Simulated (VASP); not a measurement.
# GaIr (Pm-3m) in VASP: notebook, part 2 of 2

VASP 6.6.1.

### Step 5. Relaxation of the atoms, r2SCAN

This run uses another cell than the first one, of 14.13 Å³/atom.

File POSCAR:

```
GaIr
1.0
    3.0459982200      0.0000000000      0.0000000000
    0.0000000000      3.0459982200      0.0000000000
    0.0000000000      0.0000000000      3.0459982200
Ga Ir
1 1
Direct
    0.0000000000      0.0000000000      0.0000000000
    0.5000000000      0.5000000000      0.5000000000
```

File INCAR.step1:

```
SYSTEM = GaIr
ALGO     = Normal         ! electronic algorithm
EDIFF    = 1E-4           ! SCF threshold, eV
ENCUT    = 520            ! plane-wave cutoff, eV
GGA      = PE             ! functional
ISMEAR   = -1             ! smearing method
LASPH    = .True.         ! aspherical terms in the spheres
LCHARG   = .False.        ! write CHGCAR
LREAL    = .False.        ! projectors in reciprocal space
LWAVE    = .True.         ! write WAVECAR
NELM     = 60             ! most SCF steps
PREC     = Accurate       ! precision mode
SIGMA    = 0.1            ! smearing width, eV
```

File INCAR.step2:

```
SYSTEM = GaIr
ALGO     = Normal         ! electronic algorithm
EDIFF    = 1E-6           ! SCF threshold, eV
EDIFFG   = -0.01          ! ionic threshold
ENCUT    = 520            ! plane-wave cutoff, eV
IBRION   = 2              ! ionic algorithm
ISIF     = 2              ! what is computed and relaxed
ISMEAR   = -1             ! smearing method
ISTART   = 1            
LASPH    = .True.         ! aspherical terms in the spheres
LCHARG   = .False.        ! write CHGCAR
LMIXTAU  = .True.       
LREAL    = .False.        ! projectors in reciprocal space
LWAVE    = .False.        ! write WAVECAR
METAGGA  = R2SCAN         ! meta-GGA
NELM     = 60             ! most SCF steps
NSW      = 50             ! ionic steps
PREC     = Accurate       ! precision mode
SIGMA    = 0.1            ! smearing width, eV
```

File KPOINTS:

```
k-points
0
Gamma
  11 11 11
  0 0 0
```

Potentials or basis: VASP PAW PBE potentials, release 64 (Ga_d, Ir).

Command:

```sh
> cat potpaw_PBE.64/Ga_d/POTCAR potpaw_PBE.64/Ir/POTCAR > POTCAR
> cp INCAR.step1 INCAR
> mpirun -np 1 vasp_std > vasp.out
> cp INCAR.step2 INCAR
> mpirun -np 1 vasp_std > vasp.out
```

OUTCAR:

```text
SYSTEM = GaIr
   EDIFF = 1E-6
   EDIFFG = -0.01
   ENCUT = 520
   IBRION = 2
   ISIF = 2
   ISMEAR = -1
   ISTART = 1
   LASPH = .True.
   LREAL = .False.
   METAGGA = R2SCAN
   NELM = 60
   NSW = 50
   PREC = Accurate

 ion  position               nearest neighbor table
   1  0.000  0.000  0.000-   2 2.64   2 2.64   2 2.64   2 2.64   2 2.64   2 2.64   2 2.64   2 2.64

   2  0.500  0.500  0.500-   1 2.64   1 2.64   1 2.64   1 2.64   1 2.64   1 2.64   1 2.64   1 2.64

  LATTYP: Found a simple cubic cell.
 ALAT       =     3.0459982200

  Lattice vectors:

 A1 = (   3.0459982200,   0.0000000000,   0.0000000000)
 A2 = (   0.0000000000,   3.0459982200,   0.0000000000)
 A3 = (   0.0000000000,   0.0000000000,   3.0459982200)

Analysis of symmetry for initial positions (statically):
=====================================================================
 Subroutine PRICEL returns:
 Original cell was already a primitive cell.

 Routine SETGRP: Setting up the symmetry group for a
 simple cubic supercell.

 Subroutine GETGRP returns: Found 48 space group operations
 (whereof 48 operations were pure point group operations)
 out of a pool of 48 trial point group operations.
[... 172 lines left out ...]
  band No.  band energies     occupation
      1      -6.6906      2.00000
      2      -6.6906      2.00000
      3      -6.4525      2.00000
      4      -6.4525      2.00000
      5      -6.4525      2.00000
      6      -3.7479      2.00000
      7       4.2432      2.00000
      8       4.2432      2.00000
      9       7.8676      2.00000
     10       7.8676      2.00000
     11       7.8676      2.00000
     12      13.4581      0.00000
     13      13.4581      0.00000
     14      13.4581      0.00000
[... 401 lines left out ...]
      2      -6.5465      2.00000
      3      -6.5012      2.00000
      4      -6.4895      2.00000
      5      -6.4491      2.00000
      6      -1.9585      2.00000
      7       4.0324      2.00000
      8       4.5672      2.00000
      9       6.2684      2.00000
     10       6.3016      2.00000
     11       7.5870      2.00000
     12      10.4037      0.00014
     13      15.1051      0.00000
     14      15.7759      0.00000
     15      20.7413      0.00000

 [... further k-points ...]
[... 5 lines left out ...]
  --------------------------------------------------------------------------------------
  -------------------------------------------------------------------------------------
  Total       -0.6374973     -0.6374973     -0.6374973      0.0000000     -0.0000000     -0.0000000
  in kB      -36.1409880    -36.1409880    -36.1409880      0.0000000     -0.0000000     -0.0000000
  external PRESSURE =     -36.1409880 kB  Pullay stress =       0.0000000 kB

 VOLUME and BASIS-vectors are now :
 -----------------------------------------------------------------------------
  energy-cutoff  :      520.00
  volume of cell :       28.26
      direct lattice vectors                 reciprocal lattice vectors
     3.045998220  0.000000000  0.000000000     0.328299601  0.000000000  0.000000000
     0.000000000  3.045998220  0.000000000     0.000000000  0.328299601  0.000000000
     0.000000000  0.000000000  3.045998220     0.000000000  0.000000000  0.328299601

 POSITION                                       TOTAL-FORCE (eV/Angst)
 -----------------------------------------------------------------------------------
      0.00000      0.00000      0.00000         0.000000      0.000000      0.000000
      1.52300      1.52300      1.52300         0.000000      0.000000      0.000000
 -----------------------------------------------------------------------------------
    total drift:                                0.000000      0.000000     -0.000000

  FREE ENERGIE OF THE ION-ELECTRON SYSTEM (eV)
  ---------------------------------------------------
  free  energy   TOTEN  =       -64.7125890421 eV

  energy  without entropy=      -64.6915359311  energy(sigma->0) =      -64.70206249

 reached required accuracy - stopping structural energy minimisation
```

OUTCAR.step1:

```text
SYSTEM = GaIr
   EDIFF = 1E-4
   ENCUT = 520
   GGA = PE
   ISMEAR = -1
   LASPH = .True.
   LREAL = .False.
[... 653 lines left out ...]
      0.00000      0.00000      0.00000         0.000000      0.000000      0.000000
      1.52300      1.52300      1.52300         0.000000      0.000000      0.000000
 -----------------------------------------------------------------------------------
    total drift:                                0.000000      0.000000     -0.000000

  FREE ENERGIE OF THE ION-ELECTRON SYSTEM (eV)
  ---------------------------------------------------
  free  energy   TOTEN  =       -12.5107148952 eV

  energy  without entropy=      -12.4880526826  energy(sigma->0) =      -12.49938379
```

It took 43 s on 1 thread of Intel Xeon Platinum 8488C (Sapphire Rapids), shared host; peak memory 0.17 GiB.

What came out:

```
Free energy             : -64.7126 eV
Pressure after relaxing : -3.6 GPa
Band gap on the k mesh  : zero (bands 11 and 12 overlap by 0.30 eV)
```

Final structure:
```yaml
crystal:
  lattice:
    - [3.04600, 0.00000, 0.00000]
    - [0.00000, 3.04600, 0.00000]
    - [0.00000, 0.00000, 3.04600]
  atoms:
    - { symbol: Ga, position: [0.00000, 0.00000, 0.00000] }
    - { symbol: Ir, position: [0.50000, 0.50000, 0.50000] }
```

Caveat: the relaxation stopped at its first step, so nothing moved; the PAW data sets were made with another functional, which shifts forces and pressure a little; spin-orbit coupling is left out, which moves the levels of the heavy elements.

### Step 6. Overview

```csv
cell,gap on the mesh (eV),pressure (GPa)
"atoms relaxed from a = 2.985 Å, 2 atoms",none,12.2
"atoms relaxed from a = 3.006 Å, 2 atoms",none,6.3
"atoms relaxed from a = 3.026 Å, 2 atoms",none,1.0
"atoms relaxed from a = 3.046 Å, 2 atoms",none,-3.6
```

Alike in all rows: task relaxation of the atoms; level r2SCAN; potentials or basis VASP PAW PBE potentials, release 64 (Ga_d, Ir); no spin polarisation; k mesh 11 × 11 × 11; cutoff (eV) 520; smearing fermi-dirac 0.1 eV.

Caveats: the relaxation stopped at its first step, so nothing moved; the PAW data sets were made with another functional, which shifts forces and pressure a little; spin-orbit coupling is left out, which moves the levels of the heavy elements.

Total energies depend on the potentials used, so only differences within one code and one set of settings carry meaning.
